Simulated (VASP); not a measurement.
## TlF in VASP 6.6.1, single-point calculation

INCAR

```
IBRION = -1
ALGO = Damped
PREC = Accurate
ISMEAR = -1
ENCUT = 520
TIME = 2
LREAL = .FALSE.
SIGMA = 0.02
NSW = 0
LASPH = .TRUE.
LCHARG = .FALSE.
GGA = PE
ISIF = 2
NBANDS = 17
LWAVE = .FALSE.
NELM = 76
EDIFF = 1E-7
```

KPOINTS

```
KPOINTS created by Atomic Simulation Environment
0
Gamma
8 8 8
0 0 0
```

POSCAR

```
Tl F
 1.0000000000000000
     0.0000000000000000    2.8299513256000002    2.7563566042000001
     2.7563566042000001    0.0000000000000000    2.7563566042000001
     2.7563566042000001    2.8299513256000002    0.0000000000000000
 Tl  F
   1   1
Cartesian
  0.0000000000000000  0.0000000000000000  0.0000000000000000
  2.7563566042000001  2.8299513256000002  2.7563566042000001
```

The recommended PBE PAW datasets give the neutral cell 20 valence electrons.

Command

```
mpirun -np 1 vasp_std
```

OSZICAR

```
N       E                     dE             d eps       ncg     rms           ort
DAV:   1     0.164794738479E+03    0.16479E+03   -0.11123E+04  1003   0.117E+03
DAV:   2     0.306633875127E+01   -0.16173E+03   -0.15457E+03  1003   0.326E+02
DAV:   3    -0.774695903662E+01   -0.10813E+02   -0.10679E+02  1003   0.878E+01
DAV:   4    -0.864127403804E+01   -0.89432E+00   -0.88910E+00  1003   0.259E+01
DAV:   5    -0.871742974369E+01   -0.76156E-01   -0.75903E-01  1003   0.730E+00
SDA:   6    -0.493249592752E+01    0.37849E+01   -0.23370E+02  1003   0.117E+02   0.000E+00
DMP:   7     0.729207317429E+02    0.77853E+02   -0.97858E+03  1003   0.489E+03  -0.112E+03
DMP:   8     0.146904278692E+03    0.73984E+02   -0.50569E+03  1003   0.253E+03  -0.102E+03
DMP:   9     0.321267232622E+03    0.17436E+03   -0.16705E+04  1003   0.835E+03  -0.271E+03
DMP:  10     0.687829669165E+03    0.36656E+03   -0.22436E+04  1003   0.112E+04  -0.443E+03
...
DMP:  68     0.389943255618E+03    0.15561E+02   -0.18622E+04  1003   0.931E+03  -0.505E+03
DMP:  69     0.381361236827E+03   -0.85820E+01   -0.82801E+03  1003   0.414E+03  -0.228E+03
DMP:  70     0.376363460679E+03   -0.49978E+01   -0.18297E+04  1003   0.915E+03  -0.507E+03
DMP:  71     0.374313551235E+03   -0.20499E+01   -0.77473E+03  1003   0.387E+03  -0.206E+03
DMP:  72     0.390440861638E+03    0.16127E+02   -0.18536E+04  1003   0.927E+03  -0.508E+03
DMP:  73     0.380846142139E+03   -0.95947E+01   -0.82218E+03  1003   0.411E+03  -0.225E+03
DMP:  74     0.377089939872E+03   -0.37562E+01   -0.17874E+04  1003   0.894E+03  -0.507E+03
DMP:  75     0.374787807854E+03   -0.23021E+01   -0.77654E+03  1003   0.388E+03  -0.207E+03
DMP:  76     0.391427401936E+03    0.16640E+02   -0.18423E+04  1003   0.921E+03  -0.521E+03
   1 F= 0.39142740E+03 E0= 0.39142740E+03  d E =-.176583E-12
```

Standard output (part)

```
POSCAR found type information on POSCAR TlF
 POSCAR found :  2 types and       2 ions
 LDA part: xc-table for (Slater+PW92), standard interpolation
 POSCAR, INCAR and KPOINTS ok, starting setup
 WAVECAR not read
 entering main loop
 final diagonalization occupied
|     The electronic self-consistency was not achieved in the given           |
|     number of steps (NELM). The forces and other quantities evaluated       |
|     might not be reliable so examine the results carefully. If you find     |
|     spurious results, we suggest increasing NELM, if you were close to      |
|     convergence or switching to a different ALGO or adjusting the           |
|     density mixing parameters otherwise.                                    |
```

It didn't converge.

Task: What is wrong with this input?

Result: Damping step far too long. It didn't converge.

Timing: the VASP run behind this (2 atoms in its input) lasted 1.9 min of wall time on one MPI rank of Intel Xeon Platinum 8488C. The host was shared with other jobs.
